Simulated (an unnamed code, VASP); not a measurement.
# Cross-check of AlRu between VASP and the unnamed code, part 2 of 2

One calculation is typed for both programs; each brings its own data sets. How far apart do they land? The cell is taken from a series of runs on this material, whose earlier steps may have relaxed, scaled, displaced or heated it; both programs get it as it stands.

VASP 6.6.1 and the unnamed code.

So far: Starting point; VASP: zone-centre phonons, LDA.

**3. The unnamed code: zone-centre phonons, LDA**

Level of this step: the unnamed code beside VASP: Kohn-Sham DFT, plane waves, LDA (unnamed code).

The unnamed code runs on its PAW soft_1 files.

The same cell, functional (in two slightly different forms), mesh and smearing now go to the unnamed code, which takes its cutoff from its data sets.

input.yaml

```yaml
crystal:
  lattice:
    - [2.97947109, 0.0332400397, 0.0]
    - [0.0332400397, 2.97947109, 0.0]
    - [0.0, 0.0, 2.9304493027]
  atoms:
    - { symbol: Al, position: [0.0, 0.0, 0.0] }
    - { symbol: Ru, position: [0.5, 0.5, 0.5] }
kpoints:
  mp_grid: { grid: [16, 16, 16] }
hamiltonian:
  xc: lda
  pseudopotentials: { kind: paw, paw: { folder: soft_1 }, xc_functional: pbe }
scf:
  occupations: { method: methfessel_paxton, width: 0.2 }
output:
  eigenvalues: true
phonons:
  method: dfpt
```

Launch:

```console
$ dft run input.yaml --threads 4 --pin off --max-ram 10240MiB --backend cpu --events-out ev --progress --plain --runs-dir out
```

Numbers of over 12 decimals in the logs are rounded to 6 here.

What it wrote:

```text
zone centre: on kpoints.mp_grid the ground state, and the responses unless they are solved on pairs of k-points, stand on 1170 of the mesh's 4096 k-points, reduced under 4 symmetry operations, with k and −k counted as one. Each operation leaves every solved displacement unchanged or reverses it
Engine: dft, aarch64-unknown-linux-gnu
Pseudopotentials: kind: paw
Pseudopotential: Al, paw, valence charge 3, recommended cutoff 420 eV (normal), soft_1/Al.paw
Pseudopotential: Ru, paw, valence charge 16, recommended cutoff 420 eV (normal), soft_1/Ru.paw
Functional definition: SPW92
  exchange = slater_x
  correlation = pw_c
Crystal: 2 atoms, lattice volume = 26.011 Å³
Basis set: ecut = 420 eV, 489 PW (Γ), exchange–correlation on 40×40×40 points (8 copies of the dense FFT grid, shifted against one another)
Bands: 14, of which v1, the nominal top of the filled ones, is band 10 counted from 1 (9 counted from 0)
Symmetry: 8 space group operations
k-points: 1170 of 4096 (irreducible under 4 space group operations)
Non-local potential: Al, projectors of the file, l = 0: 2, l = 1: 2, l = 2: 1
Non-local potential: Ru, projectors of the file, l = 0: 3, l = 1: 2, l = 2: 2, l = 3: 1
PAW form: soft (Blöchl's): semilocal exchange-correlation on the pseudo side does not see the compensation charge
PAW frozen core: Al, regenerated for the run's functional, and the local potential with it (the file was generated under x = pbe(κ = 0.804, μ = 0.219515), c = pbe(β = 0.066725))
PAW frozen core: Ru, regenerated for the run's functional, and the local potential with it (the file was generated under x = pbe(κ = 0.804, μ = 0.219515), c = pbe(β = 0.066725))
PAW one-centre angular grid: Al, 110 points (default); XC on 64 Gauss nodes
PAW one-centre angular grid: Ru, 590 points (default); XC on 64 Gauss nodes
Initial density: superposition of atomic densities (chi_scale 0.1, normalization cell, long waves kept (reshape's long-wave potential 0.00 eV rms))
Initial wavefunctions: pseudopotential atomic-orbital guess
Functional: x = slater, c = lda
SCF iter   1: F=—  HF=-6273.542888 eV  |F-HF|=—  |Δ(HF+E_count)|=         —  Δρ=1.17e-1  dr2=4.17e0  ethr=3.10e-3  ⟨swp⟩=4.7  Hψ=79553  notcnv=0
preconditioner: auto → none  [metal: Δε(μ)=0.003 eV  Ē_g=8.971 eV  σ=0.200 eV  W_gap=0.01  n_scr=6 (ndim 8)  ℏωp=24.1 eV  f_vac=0.000  D(μ)=1.37/eV (n_scr^D=18)  sad-step TF]
SCF iter   2: F=—  HF=-6272.851524 eV  |F-HF|=—  |Δ(HF+E_count)|=   6.91e-1  S|Δr|=    0.00e0  Δρ=6.89e-2  dr2=1.52e0  ethr=3.10e-3  ⟨swp⟩=2.9  Hψ=36964  notcnv=0  defer=77
SCF iter   3: F=—  HF=-6272.489111 eV  |F-HF|=—  |Δ(HF+E_count)|=   3.62e-1  S|Δr|=    0.00e0  Δρ=3.99e-3  dr2=4.23e-3  ethr=3.10e-3  ⟨swp⟩=2.1  Hψ=27121  notcnv=0  defer=77
SCF iter   4: F=—  HF=-6272.488513 eV  |F-HF|=—  |Δ(HF+E_count)|=   5.97e-4  S|Δr|=    0.00e0  Δρ=5.21e-4  dr2=1.73e-5  ethr=2.22e-5  ⟨swp⟩=1.4  Hψ=26749  notcnv=0  defer=77
SCF iter   5: F=—  HF=-6272.488523 eV  |F-HF|=—  |Δ(HF+E_count)|=   1.00e-5  S|Δr|=    0.00e0  Δρ=1.55e-4  dr2=3.59e-6  ethr=9.11e-8  ⟨swp⟩=2.1  Hψ=27000  notcnv=0  defer=77
SCF iter   6: F=—  HF=-6272.488521 eV  |F-HF|=—  |Δ(HF+E_count)|=   1.73e-6  S|Δr|=    0.00e0  Δρ=2.68e-5  dr2=8.00e-8  ethr=1.89e-8  ⟨swp⟩=2.8  Hψ=28250  notcnv=0  defer=77
SCF iter   7: F=—  HF=-6272.488523 eV  |F-HF|=—  |Δ(HF+E_count)|=   1.46e-6  S|Δr|=    0.00e0  Δρ=6.13e-6  dr2=6.90e-9  ethr=4.21e-10  ⟨swp⟩=2.3  Hψ=27601  notcnv=0  defer=77
SCF iter   8: F=—  HF=-6272.488523 eV  |F-HF|=—  |Δ(HF+E_count)|=   2.20e-9  S|Δr|=    0.00e0  Δρ=1.06e-6  dr2=1.75e-10  ethr=3.63e-11  ⟨swp⟩=2.8  Hψ=27497  notcnv=0  defer=77
SCF iter   9: F=-6272.488523 eV  HF=-6272.488523 eV  |F-HF|=0.00e0  |Δ(HF+E_count)|=  6.91e-11  S|Δr|=    0.00e0  Δρ=1.37e-7  dr2=3.24e-12  ethr=1.00e-12  ⟨swp⟩=5.5  Hψ=64089  notcnv=0
SCF 1 converged in 9 iterations: F = -6272.488523 eV  dr2 = 3.24e-12
  greatest PAW one-centre occupation: 1.000 electrons in one spin orbital (limit 2), on the Ru atom at site 1 (counted from 0), in its partial waves of l = 0
DFPT response loops at Γ: preconditioner auto → Kerker (q_TF=auto, 2.589 Å⁻¹) (partly filled bands, converged f_vac=0.000); β = 1.00, the filter's whole step (`scf.mixing.beta` (0.50) is not read by the response loops under this deck's `scf.mixing.preconditioner`; to damp them name `kerker` or `kerker_dos`, under which they read `scf.mixing.beta`, and type it under 1.00, their step now; both keys bind the ground state too); Broyden in place of MSR1
SCF converged after 9 iterations
Stability not checked: this state was not tested for a lower state beside it, because cold or Methfessel-Paxton smearing, or corrected tetrahedra, fill the levels in a way that the test cannot read (fill_not_monotonic; see scf.lower_state_search)
Free energy (F): -6272.488523 eV
Harris-Foulkes:  -6272.488523 eV  (|F-HF|=0.00e0)
Internal energy: -6272.487200 eV  (E = F + TS)
E sigma→0 (E₀):  -6272.488192 eV
Entropy (-TS):   -0.001323 eV (-0.662 meV/atom)
Fermi energy:    16.301668 eV
--- Per-component energies (eV) ---
  E_band       = -116.808631
  E_kinetic    = 489.756622
  E_local      = -1790.078422  (includes V_loc(G=0)·N_el)
  E_nonlocal   = 431.849525
  E_hartree    = 647.309869
  E_xc         = -208.883223
  E_vxc        = -247.148319  (∫ρ·V_xc dr)
  E_paw        = -3829.058242  (= ΣΔE_a)
  E_vpaw       = -295.808315  (= ΣTr[D̂ρ^β])
  E_aug_tail   = 0.000598  (compensation charges beyond the density's cutoff)
  E_ewald      = -2014.011328
  E_core_change = 0.627401  (= ΣΔE_core)
  E_smearing   = -0.001323  (= −TS)
  E_closure    = -0.000000  (closes the sum)
  Σ components = -6272.488523   (vs F -6272.488523, Δ=0.00e0)
--- Band table (eV; the first three rows and the last of 1170) ---
  k-point 0: bands = [... 6 lower, 12.5381, 16.4040, 16.4670, 16.5731, 22.2687, 22.3009, 22.7970, 27.3997]
  k-point 1: bands = [... 6 lower, 12.5732, 16.3566, 16.4149, 16.4669, 22.3884, 22.4360, 22.4584, 27.3043]
  k-point 2: bands = [... 6 lower, 12.6620, 16.0681, 16.1885, 16.4460, 21.4795, 22.8912, 22.8949, 26.8144]
  k-point 1169: bands = [... 6 lower, 11.5323, 17.9029, 18.0295, 18.9325, 20.2539, 20.5641, 20.6195, 24.9613]
--- Phonons (Γ-DFPT): 4 representative perturbations + reference, on 1170 of 4096 k-points (Σ response iterations 12) ---
  k mesh reduced under 4 symmetry operations, with k and −k counted as one. Each operation leaves every solved displacement unchanged or reverses it
  ASR residual: 1.001e-4 → 0.000e0 eV/Å²; symmetrization residual: 9.176e-7 eV/Å²
  ASR residual per site (eV/Å²): 1.98e-5 1.00e-4
  Γ frequencies (cm⁻¹): 0.00 0.00 0.00 304.24 317.10 336.16
  non-analytic LO–TO correction: not included (Born effective charges unavailable; polar crystals: no LO–TO splitting at Γ)
```

It took 37 s on 4 threads of Arm Neoverse V1, shared host; peak memory 1.3 GiB.

In the SCF lines HF is the Harris–Foulkes energy and dr2 the Hartree energy of the density residual, in eV; the loop may stop once dr2 is under the threshold and the program's other checks hold. Hψ counts applications of the Hamiltonian.

**4. Comparison**

Known differences besides the potentials themselves: the two LDA forms differ slightly; the data sets hold 19 valence electrons in the unnamed code (on its PAW soft_1 files) and 17 in VASP; the cutoff is 420 eV in the unnamed code and 500 eV in VASP; VASP's log shows a relativistic correction to its local exchange, the unnamed code's none. Total energies have different zeros and are not compared.

Both answers:

```
             quantity  unnamed  VASP  difference
optical mode 1 (cm⁻¹)   304.2  306.9     -0.85 %
optical mode 2 (cm⁻¹)   317.1  319.8     -0.85 %
optical mode 3 (cm⁻¹)   336.2  339.1     -0.86 %
```

Modes are paired by rising frequency, not by their patterns, so a pair may set unlike modes beside each other; they are those without the splitting of longitudinal modes.

**5. Outcome**

| Property | Result |
| --- | --- |
| r.m.s. difference of the optical zone-centre modes, each program's sorted by frequency (zone-centre phonons, LDA) | 2.8 cm⁻¹ |
| difference in optical mode 3 (zone-centre phonons, LDA) | -0.9 % |

The r.m.s. difference of the optical zone-centre modes, each program's sorted by frequency is 2.8 cm⁻¹ (zone-centre phonons, LDA). The data sets hold unlike numbers of valence electrons (19 in the unnamed code and 17 in VASP), so part of the differences may come from the potentials. Among the rows given in per cent, the largest difference of the zone-centre phonons, LDA pair is in optical mode 3, -0.9 %. How closely two codes agree says nothing of how well the functional describes the real material.

[Lines on the potential files, build, host, timing and source positions are cut from VASP's logs without a mark.]

[Logs are printed without paths, hosts, clocks, repeated set-up lines and the standing remarks that a program may print on its own settings, such as how far it seeks lower states.]

[Hosts, paths, dates, database ids (printed as entryN), source tags and the programs' standing remarks are cut or masked in the printed files.]

[VASP runs that did not converge can be left out without a line of their own.]
